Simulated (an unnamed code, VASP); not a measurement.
**SnS2 in two plane-wave programs**

Aim: how closely do two programs agree when they are given the same cell, functional and k mesh? Of the first pair: The cell is taken from a series of runs on this material, whose earlier steps may have relaxed, scaled, displaced or heated it; both programs get it as it stands.

Calculated with the unnamed code; plane waves, with VASP 6.6.1 beside it; PBE with D3(BJ), PBE with D4 and BLYP with D3(BJ).

## (1) Starting point

Symmetry: P-3m1, No. 164, trigonal system. Conventional cell: a = 3.646 Å, b = 3.646 Å, c = 5.893 Å, α = 90.00°, β = 90.00°, γ = 120.00°. Sn has 6 S at 2.52 Å nearest. S has 3 Sn at 2.52 Å nearest. Farther neighbours and most contacts between anions are not listed.

## (2) the unnamed code: relaxation of cell and atoms, PBE with D3(BJ)

The unnamed code runs on its default PAW (the set named soft_2) files.

The relaxed volume is the usual yardstick between codes: in a stiff, nearly cubic crystal its relative difference is about their pressure difference at one cell divided by the bulk modulus.

Contents of input.yaml:

```yaml
crystal:
  lattice:
    - [3.6456, 0.0, 0.0]
    - [-1.8228, 3.157182, 0.0]
    - [0.0, 0.0, 5.8934]
  atoms:
    - { symbol: Sn, position: [0.0, 0.0, 0.0] }
    - { symbol: S, position: [0.33333333, 0.66666667, 0.23465347] }
    - { symbol: S, position: [0.66666667, 0.33333333, 0.76534653] }
kpoints:
  mp_grid: { grid: [9, 9, 4] }
hamiltonian:
  xc: pbe
  dispersion: d3bj
scf:
  occupations: { method: gaussian, width: 0.02 }
output:
  forces: true
  stress: true
  eigenvalues: true
relax:
  adjacent_minimum: "off"
  f_tol: 0.005
  max_steps: 60
  cell: { stress_tol: 0.03 }
```

Launch:

```
> dft run input.yaml --threads 4 --pin off --max-ram 8192MiB --backend cpu --events-out ev --progress --plain --runs-dir out
```

Numbers of over 12 decimals in the logs are rounded to 6 here.

What it wrote:

```text
Engine: dft, aarch64-unknown-linux-gnu
Pseudopotentials: kind: paw
Pseudopotential: Sn, paw, valence charge 14, recommended cutoff 420 eV (normal), Sn.paw
Pseudopotential: S, paw, valence charge 6, recommended cutoff 420 eV (normal), S.paw
Functional definition: PBE
  parameter kappa = 0.804
  parameter beta = 0.066725
  exchange = pbe_x(kappa = kappa, mu = beta*pi^2/3)
  correlation = pbe_c(beta = beta)
Crystal: 3 atoms, lattice volume = 67.832 Å³
Basis set: ecut = 420 eV, 1315 PW (Γ), exchange–correlation on 50×50×80 points (8 copies of the dense FFT grid, shifted against one another)
Bands: 17, of which v1, the nominal top of the filled ones, is band 13 counted from 1 (12 counted from 0)
Symmetry: 12 space group operations
Space group: P-3m1 (ITA 164), of the structure as read, at distance tolerance 4.1e-5 Å
k-points: 43 of 324
Non-local potential: Sn, projectors of the file, l = 0: 2, l = 1: 2, l = 2: 2, l = 3: 2
Non-local potential: S, projectors of the file, l = 0: 2, l = 1: 2, l = 2: 2
PAW form: soft (Blöchl's): semilocal exchange-correlation on the pseudo side does not see the compensation charge
PAW one-centre angular grid: Sn, 590 points (default); XC on 64 Gauss nodes
PAW one-centre angular grid: S, 110 points (default); XC on 64 Gauss nodes
Initial density: superposition of atomic densities (neutral atoms: chi_scale 0, normalization atom), corrected by the library's trained network
Initial wavefunctions: pseudopotential atomic-orbital guess
Functional: x = pbe(κ = 0.804, μ = 0.219515), c = pbe(β = 0.066725)
SCF iter   1: F=—  HF=-7830.266848 eV  |F-HF|=—  |Δ(HF+E_count)|=         —  Δρ=1.20e-3  dr2=5.65e-4  ethr=1.77e-3  ⟨swp⟩=6.6  Hψ=4417  notcnv=0
preconditioner: auto → Resta (q_TF=auto, 2.325 Å⁻¹)  ε∞=3.0  [insulator: Δε(μ)=1.560 eV  Ē_g=16.362 eV  σ=0.020 eV  W_gap=1.00  n_scr=22 (ndim 8)  ℏωp=23.0 eV  f_vac=0.034  D(μ)=0.00/eV (n_scr^D=0)  ε∞_Penn≈3.0]
SCF iter   2: F=—  HF=-7830.265765 eV  |F-HF|=—  |Δ(HF+E_count)|=   1.08e-3  Δρ=6.62e-4  dr2=2.60e-4  ethr=2.17e-6  ⟨swp⟩=2.0  Hψ=1704  notcnv=0
SCF iter   3: F=—  HF=-7830.265939 eV  |F-HF|=—  |Δ(HF+E_count)|=   1.74e-4  Δρ=4.06e-4  dr2=8.74e-5  ethr=1.00e-6  ⟨swp⟩=2.0  Hψ=1459  notcnv=0
SCF iter   4: F=—  HF=-7830.265866 eV  |F-HF|=—  |Δ(HF+E_count)|=   7.28e-5  Δρ=1.60e-4  dr2=1.34e-5  ethr=3.36e-7  ⟨swp⟩=3.0  Hψ=1218  notcnv=0
SCF iter   5: F=—  HF=-7830.265861 eV  |F-HF|=—  |Δ(HF+E_count)|=   4.76e-6  Δρ=1.33e-5  dr2=2.31e-7  ethr=5.16e-8  ⟨swp⟩=2.0  Hψ=1290  notcnv=0
SCF iter   6: F=-7830.265861 eV  HF=-7830.265861 eV  |F-HF|=2.97e-8  |Δ(HF+E_count)|=   8.83e-8  Δρ=9.75e-6  dr2=5.72e-8  ethr=3.85e-10  ⟨swp⟩=6.0  Hψ=3608  notcnv=0
SCF 1 converged in 6 iterations: F = -7830.265861 eV  dr2 = 5.72e-8
  greatest PAW one-centre occupation: 0.993 electrons in one spin orbital (limit 2), on the Sn atom at site 0 (counted from 0), in its partial waves of l = 2
relax step   1: F+E_penalty+E_count = -7830.26586123 eV  Δ(F+E_penalty+E_count) = +0.000e0 eV  max|allowed force component| = 1.265e0 eV/Å  Δτ_max = 0.0000 Å  P = +5.746 GPa  Ω = 67.832 Å³  (6 SCF iters, dr2 threshold 1.00e-7 eV, accepted)
[...]
relax step   2: F+E_penalty+E_count = -7830.29829427 eV  Δ(F+E_penalty+E_count) = -3.243e-2 eV  max|allowed force component| = 9.496e-1 eV/Å  Δτ_max = 0.1994 Å  P = -2.053 GPa  Ω = 66.744 Å³  energy of the carried Pulay correction = +3.399e-4 eV  (6 SCF iters, dr2 threshold 3.00e-7 eV, accepted)
[...]
relax step   3: F+E_penalty+E_count = -7830.39916039 eV  Δ(F+E_penalty+E_count) = -1.009e-1 eV  max|allowed force component| = 3.366e-2 eV/Å  Δτ_max = 0.0859 Å  P = -0.368 GPa  Ω = 68.185 Å³  energy of the carried Pulay correction = -1.091e-4 eV  (6 SCF iters, dr2 threshold 3.00e-7 eV, accepted)
[...]
relax step   4: F+E_penalty+E_count = -7830.39969871 eV  Δ(F+E_penalty+E_count) = -5.383e-4 eV  max|allowed force component| = 5.290e-5 eV/Å  Δτ_max = 0.0032 Å  P = -0.014 GPa  Ω = 67.755 Å³  energy of the carried Pulay correction = +2.401e-5 eV  (4 SCF iters, dr2 threshold 3.00e-7 eV, accepted)
[...]
relax step   5: F+E_penalty+E_count = -7830.39969452 eV  Δ(F+E_penalty+E_count) = +4.182e-6 eV  max|allowed force component| = 6.265e-5 eV/Å  Δτ_max = 0.0000 Å  P = -0.022 GPa  Ω = 67.755 Å³  stress off target by 2.19e-2 GPa  SCF on the basis re-selected at this cell (its energy is not comparable with the rows above)  (5 SCF iters)
basis re-selected at this cell: Δ(F+E_penalty+E_count) = +4.182e-6 eV, ΔP = -0.007 GPa vs the last step (what re-selecting the basis moved, of the pressure what is left beyond the Pulay correction that the steps carried, after the strain that the cell walked since its last selection, with what the two solves' SCF thresholds leave and, on support functions, any second-order correction that the steps lacked; it is no m [...]
SCF converged after 5 iterations
Free energy (F): -7830.399695 eV
Harris-Foulkes:  -7830.399695 eV  (|F-HF|=1.82e-12)
Internal energy: -7830.399695 eV  (E = F + TS)
E sigma→0 (E₀):  -7830.399695 eV
Fermi energy:    7.309426 eV
--- Per-component energies (eV) ---
  E_band       = -117.301843
  E_kinetic    = 400.564076
  E_local      = -1543.719107  (includes V_loc(G=0)·N_el)
  E_nonlocal   = 27.021547
  E_hartree    = 821.259859
  E_xc         = -574.769641
  E_vxc        = -268.835786  (∫ρ·V_xc dr)
  E_paw        = -5343.179823  (= ΣΔE_a)
  E_vpaw       = -374.852202  (= ΣTr[D̂ρ^β])
  E_aug_tail   = 0.000003  (compensation charges beyond the density's cutoff)
  E_ewald      = -1616.592729
  E_disp       = -0.983879  (pairwise vdW)
  E_smearing   = -0.000000  (= −TS)
  E_closure    = -0.000000  (closes the sum)
  Σ components = -7830.399695   (vs F -7830.399695, Δ=0.00e0)
--- Forces (eV/Å), atoms counted from 1 ---
  atom   1  Sn    -0.00000000     0.00000000     0.00000000
  atom   2  S      0.00000000    -0.00000000     0.00006265
  atom   3  S      0.00000000     0.00000000    -0.00006265
  max |Σ_I F_I| component: 5.26e-31 eV/Å
--- Stress (GPa, compression-positive) ---
       -0.021285       0.000000      -0.000000
        0.000000      -0.021285      -0.000000
       -0.000000      -0.000000      -0.021941
  P = ⅓ Tr σ = -0.0215 GPa (-0.215 kbar)
--- Band table (eV; the first three rows and the last of 43) ---
  k-point 0: bands = [... 9 lower, 5.9271, 6.1658, 6.1658, 6.6661, 8.3690, 10.1717, 11.9607, 11.9607]
  k-point 1: bands = [... 9 lower, 5.8624, 5.8624, 6.2603, 6.2603, 9.1144, 10.2160, 11.8052, 11.8052]
  k-point 2: bands = [... 9 lower, 5.8200, 5.8200, 6.3332, 6.3332, 9.6043, 10.2468, 11.6606, 11.6606]
  k-point 42: bands = [... 9 lower, 2.5174, 3.0125, 6.2894, 6.2894, 9.5798, 11.8649, 11.8649, 13.5334]
--- Relaxed structure (4 steps of the walk, 4 accepted, 1 SCFs on fresh bases) ---
  F+E_penalty+E_count = -7830.39969452 eV   max|allowed force component| = 6.265e-5 eV/Å   (the final SCF, on the basis selected at the relaxed cell)
  cell:  # Å, volume = 67.7545 Å³
    - [3.669575, 0, 0]
    - [-1.834788, 3.177945, 0]
    - [0, 0, 5.809998]
  atoms:
    - { symbol: Sn, position: [0, 0, -1.569867739936704e-18] }
    - { symbol: S, position: [0.333333, 0.666667, 0.254451] }
    - { symbol: S, position: [0.666667, 0.333333, 0.745549] }
```

Elapsed: 3.6 s, on 4 threads of Arm Neoverse V2, shared host; peak memory 0.38 GiB.

## (3) VASP: relaxation of cell and atoms, PBE with D3(BJ)

The same cell, functional, mesh and smearing now go to VASP, with its own data sets.

Lines of VASP's logs that name or quote its potential files are left out.

Contents of INCAR:

```
SYSTEM = SnS2
PREC = Accurate
ENCUT = 500
EDIFF = 1E-07
NELM = 120
ISMEAR = 0
SIGMA = 0.02
LREAL = .FALSE.
ALGO = Normal
GGA = PE
IVDW = 12
NBANDS = 19
LORBIT = 11
LWAVE = .FALSE.
LCHARG = .FALSE.
ISIF = 3
IBRION = 2
NSW = 80
EDIFFG = -0.005
LASPH = .TRUE.
GGA_COMPAT = .FALSE.
NELMIN = 4
EFERMI = MIDGAP
KPAR = 2
```

Contents of POSCAR:

```
SnS2
1.0
    3.6456000000      0.0000000000      0.0000000000
   -1.8228000000      3.1571820000      0.0000000000
    0.0000000000      0.0000000000      5.8934000000
Sn S
1 2
Direct
    0.0000000000      0.0000000000      0.0000000000
    0.3333333333      0.6666666667      0.2346535107
    0.6666666667      0.3333333333      0.7653464893
```

Contents of KPOINTS:

```
Automatic mesh
0
Gamma
9 9 4
0 0 0
```

PAW data sets: Sn_d and S (PBE family, release 64).

Launch:

```
> mpirun -np 2 vasp_std
```

What it wrote:

```text
[banner, memory and clock lines left out]
running    2 mpi-ranks, on    1 nodes
 distrk:  each k-point on    1 cores,    2 groups
 distr:  one band on    1 cores,    1 groups

 POSCAR found type information on POSCAR SnS
 POSCAR found :  2 types and       3 ions
 LDA part: xc-table for (Slater+PW92), standard interpolation
 POSCAR, INCAR and KPOINTS ok, starting setup
 FFT: planning ... GRIDC
 FFT: planning ... GRID_SOFT
 FFT: planning ... GRID
 WAVECAR not read
 entering main loop
       N       E                     dE             d eps       ncg     rms          rms(c)
DAV:   1     0.211047427606E+03    0.21105E+03   -0.12285E+04  1671   0.159E+03
DAV:   2     0.111706794737E+02   -0.19988E+03   -0.19332E+03  1761   0.409E+02
DAV:   3    -0.127173420039E+02   -0.23888E+02   -0.23161E+02  2031   0.122E+02
DAV:   4    -0.135587450795E+02   -0.84140E+00   -0.83996E+00  2024   0.238E+01
DAV:   5    -0.135813350889E+02   -0.22590E-01   -0.22587E-01  2358   0.400E+00    0.945E+00
DAV:   6    -0.130643698076E+02    0.51697E+00   -0.98664E-01  2491   0.117E+01    0.676E+00
DAV:   7    -0.130290887253E+02    0.35281E-01   -0.36744E-01  2197   0.419E+00    0.207E+00
DAV:   8    -0.130264306601E+02    0.26581E-02   -0.39290E-02  2239   0.219E+00    0.694E-01
DAV:   9    -0.130269017846E+02   -0.47112E-03   -0.29776E-03  1933   0.448E-01    0.183E-01
DAV:  10    -0.130268844693E+02    0.17315E-04   -0.37038E-04  2255   0.183E-01    0.915E-02
DAV:  11    -0.130269410339E+02   -0.56565E-04   -0.74688E-05  1819   0.570E-02    0.133E-02
DAV:  12    -0.130269445226E+02   -0.34888E-05   -0.36773E-06  2134   0.141E-02    0.123E-02
DAV:  13    -0.130269469366E+02   -0.24140E-05   -0.47034E-06  1808   0.171E-02    0.414E-03
DAV:  14    -0.130269469560E+02   -0.19374E-07   -0.14556E-07  1754   0.306E-03
   1 F= -.14006342E+02 E0= -.14006342E+02  d E =-.140063E+02
[... from here on, the cycles between the ionic steps are left out ...]
   2 F= -.14026493E+02 E0= -.14026493E+02  d E =-.201508E-01
   3 F= -.14113658E+02 E0= -.14113658E+02  d E =-.107316E+00
  14 F= -.14137570E+02 E0= -.14137570E+02  d E =-.574855E-02
  15 F= -.14136264E+02 E0= -.14136264E+02  d E =-.444234E-02
  16 F= -.14138001E+02 E0= -.14138001E+02  d E =-.617959E-02
  17 F= -.14138000E+02 E0= -.14138000E+02  d E =-.617869E-02
  18 F= -.14138202E+02 E0= -.14138202E+02  d E =-.201463E-03
  19 F= -.14138369E+02 E0= -.14138369E+02  d E =-.368728E-03
  20 F= -.14138385E+02 E0= -.14138385E+02  d E =-.161379E-04
  21 F= -.14138403E+02 E0= -.14138403E+02  d E =-.334971E-04
  22 F= -.14138403E+02 E0= -.14138403E+02  d E =-.335594E-04
 curvature:  -0.66 expect dE=-0.318E-05 dE for cont linesearch -0.162E-08
 trial: gam= 0.09311 g(F)=  0.366E-05 g(S)=  0.117E-05 ort =-0.381E-06 (trialstep = 0.517E+00)
 search vector abs. value=  0.527E-05
 bond charge predicted
       N       E                     dE             d eps       ncg     rms          rms(c)
DAV:   1    -0.131518107796E+02   -0.90030E-04   -0.83901E-05  2110   0.992E-02    0.798E-03
DAV:   2    -0.131518099976E+02    0.78201E-06   -0.53465E-06  2182   0.278E-02    0.428E-03
DAV:   3    -0.131518095443E+02    0.45328E-06   -0.68959E-07  2076   0.116E-02    0.115E-03
DAV:   4    -0.131518093608E+02    0.18348E-06   -0.48957E-08   885   0.281E-03    0.429E-04
DAV:   5    -0.131518092215E+02    0.13928E-06   -0.30502E-08   820   0.173E-03    0.179E-04
DAV:   6    -0.131518092026E+02    0.18946E-07   -0.60825E-09   817   0.843E-04
  23 F= -.14138404E+02 E0= -.14138404E+02  d E =-.138080E-05
 trial-energy change:   -0.000001  1 .order   -0.000002   -0.000002   -0.000001
 step:   0.7997(harm=  0.7997)  dis= 0.00025  next Energy=   -14.138405 (dE=-0.192E-05)
 reached required accuracy - stopping structural energy minimisation
```

OUTCAR, selected parts (step 3):

```text
ion  position               nearest neighbor table
   1  0.000  0.000  0.000-   2 2.52   3 2.52   3 2.52   2 2.52   3 2.52   2 2.52
   2  0.333  0.667  0.235-   1 2.52   1 2.52   1 2.52
   3  0.667  0.333  0.765-   1 2.52   1 2.52   1 2.52

  LATTYP: Found a hexagonal cell.
 ALAT       =     3.6456000000
 C/A-ratio  =     1.6165788896

 Subroutine GETGRP returns: Found 12 space group operations
 (whereof 12 operations were pure point group operations)

The static configuration has the point symmetry D_3d.

 Found     43 irreducible k-points:

   k-points           NKPTS =     43   k-points in BZ     NKDIM =     43   number of bands    NBANDS=     19

   dimension x,y,z NGX =    28 NGY =   28 NGZ =   48
   dimension x,y,z NGXF=    56 NGYF=   56 NGZF=   96

   ENCUT  =  500.0 eV  36.75 Ry    6.06 a.u.   6.65  6.65 10.75*2*pi/ulx,y,z

   NELECT =      26.0000    total number of electrons

 k-points in reciprocal lattice and weights: Automatic mesh
   0.00000000  0.00000000  0.00000000       0.003
   0.11111111  0.00000000  0.00000000       0.019
   0.22222222  0.00000000  0.00000000       0.019
   0.33333333  0.00000000  0.00000000       0.019
   0.44444444  0.00000000  0.00000000       0.019
   0.11111111  0.11111111  0.00000000       0.019
   0.22222222  0.11111111  0.00000000       0.037
   0.33333333  0.11111111  0.00000000       0.037
   0.44444444  0.11111111  0.00000000       0.019
[...]
0.33333333  0.22222222  0.50000000       0.037
   0.33333333  0.33333333  0.50000000       0.006

 Edisp (eV)   -0.98668

 average (electrostatic) potential at core
       1-101.7483       2 -85.7092       3 -85.7092

 E-fermi :   5.5068

 k-point     1 :       0.0000    0.0000    0.0000
  band No.  band energies     occupation
    ...
      9       4.1311      2.00000
     10       4.1311      2.00000
     11       4.3680      2.00000
     12       4.3680      2.00000
     13       4.8552      2.00000
     14       6.6001      0.00000
     15       8.3874      0.00000
     16      10.1821      0.00000
     17      10.1821      0.00000
     18      13.8295      0.00000
    ...

 k-point     2 :       0.1111    0.0000    0.0000
  band No.  band energies     occupation
    ...
      9       3.0276      2.00000
     10       3.6720      2.00000
     11       3.8850      2.00000
     12       4.5844      2.00000
     13       4.8533      2.00000
     14       7.2942      0.00000
     15       8.9913      0.00000
     16       9.9147      0.00000
     17      10.4150      0.00000
     18      13.2944      0.00000
    ...

 k-point     3 :       0.2222    0.0000    0.0000
  band No.  band energies     occupation
    ...
      9       1.6013      2.00000
     10       2.8471      2.00000
     11       3.0542      2.00000
     12       4.6380      2.00000
     13       4.6986      2.00000
     14       7.4695      0.00000
     15       9.3499      0.00000
     16      10.7630      0.00000
     17      10.7946      0.00000
     18      12.1184      0.00000
    ...

 Edisp (eV)   -0.98659

  Total       0.00003     0.00003    -0.00247    -0.00000     0.00000     0.00000
  in kB       0.00078     0.00078    -0.05865    -0.00000     0.00000     0.00000
  external pressure =       -0.02 kB  Pullay stress =        0.00 kB

  energy-cutoff  :      500.00
  volume of cell :       67.57
      direct lattice vectors                 reciprocal lattice vectors
     3.666815136 -0.000000000 -0.000000000     0.272716230  0.157452799  0.000000000
    -1.833407568  3.175554844  0.000000000     0.000000000  0.314905599  0.000000000
    -0.000000000 -0.000000000  5.802540131     0.000000000  0.000000000  0.172338317

 POSITION                                       TOTAL-FORCE (eV/Angst)
 -----------------------------------------------------------------------------------
      0.00000      0.00000      0.00000        -0.000000     -0.000000      0.000000
     -0.00000      2.11704      1.47811        -0.000000     -0.000000      0.003157
      1.83341      1.05852      4.32443         0.000000      0.000000     -0.003157
 -----------------------------------------------------------------------------------
    total drift:                               -0.000000      0.000000     -0.000000

  FREE ENERGIE OF THE ION-ELECTRON SYSTEM (eV)
  ---------------------------------------------------
  free  energy   TOTEN  =       -14.1384040629 eV

  energy  without entropy=      -14.1384040629  energy(sigma->0) =      -14.13840406

 reached required accuracy - stopping structural energy minimisation

 total charge
# of ion       s       p       d       tot
------------------------------------------
    1        1.022   1.031  10.139  12.193
    2        1.367   2.333   0.000   3.700
    3        1.367   2.333   0.000   3.700
--------------------------------------------------
tot          3.756   5.698  10.139  19.593

[... 3 further parts left out ...]
```

CONTCAR:

```
SnS2
   1.00000000000000
     3.6668151363124064   -0.0000000000000000   -0.0000000000000000
    -1.8334075681562032    3.1755548436871082    0.0000000000000000
    -0.0000000000000000   -0.0000000000000001    5.8025401309435649
  Sn              S
     1     2
Direct
     0.0000000000000000    0.0000000000000000    0.0000000000000000
     0.3333333332999970    0.6666666667000030    0.2547346776273416
     0.6666666667000030    0.3333333332999970    0.7452653223726585
```

## (4) Comparison

Known differences besides the potentials themselves: the cutoff is 420 eV in the unnamed code and 500 eV in VASP; the unnamed code adds a Pulay correction to the stress that steers its cell, VASP none. Total energies have different zeros and are not compared.

Compared:

```tsv
quantity	unnamed code	VASP	difference
volume (Å³)	67.75	67.57	+0.28 %
edge a after relaxation, in the typed setting (Å)	3.670	3.667	+0.08 %
edge c after relaxation, in the typed setting (Å)	5.810	5.803	+0.13 %
```

## (5) the unnamed code: relaxation of cell and atoms, PBE with D4

The relaxed volume is the usual yardstick between codes: in a stiff, nearly cubic crystal its relative difference is about their pressure difference at one cell divided by the bulk modulus.

The cell is taken from a series of runs on this material, whose earlier steps may have relaxed, scaled, displaced or heated it; both programs get it as it stands.

input.yaml, as its differences from that of step 2:

```diff
@@ -13,3 +13,3 @@
   xc: pbe
-  dispersion: d3bj
+  dispersion: d4
 scf:
```

Launch:

```
> dft run input.yaml --threads 4 --pin off --max-ram 8192MiB --backend cpu --events-out ev --progress --plain --runs-dir out
```

What it wrote:

```text
[...]
Crystal: 3 atoms, lattice volume = 67.832 Å³
Basis set: ecut = 420 eV, 1315 PW (Γ), exchange–correlation on 50×50×80 points (8 copies of the dense FFT grid, shifted against one another)
Bands: 17, of which v1, the nominal top of the filled ones, is band 13 counted from 1 (12 counted from 0)
Symmetry: 12 space group operations
[...]
k-points: 43 of 324
[...]
--- Relaxed structure (4 steps of the walk, 4 accepted, 1 SCFs on fresh bases) ---
[...]
cell:  # Å, volume = 67.6838 Å³
    - [3.668769, 0, 0]
    - [-1.834384, 3.177247, 0]
    - [0, 0, 5.806490]
  atoms:
    - { symbol: Sn, position: [0, 0, -1.545338556500193e-18] }
    - { symbol: S, position: [0.333333, 0.666667, 0.254594] }
    - { symbol: S, position: [0.666667, 0.333333, 0.745406] }
[key lines of the parts left out:]
SCF converged after 5 iterations
Free energy (F): -7830.487992 eV
Fermi energy:    7.324971 eV
P = ⅓ Tr σ = -0.0168 GPa (-0.168 kbar)
```

Elapsed: 3.7 s, on 4 threads of Arm Neoverse V2, shared host; peak memory 0.38 GiB.

(Continued in part 2 of 2.)

[Lines on the potential files, build, host, timing and source positions are cut from VASP's logs without a mark.]

[Logs are printed without paths, hosts, clocks, repeated set-up lines and the standing remarks that a program may print on its own settings, such as how far it seeks lower states.]

[Hosts, paths, dates, database ids (printed as entryN), source tags and the programs' standing remarks are cut or masked in the printed files.]

[VASP runs that did not converge can be left out without a line of their own.]
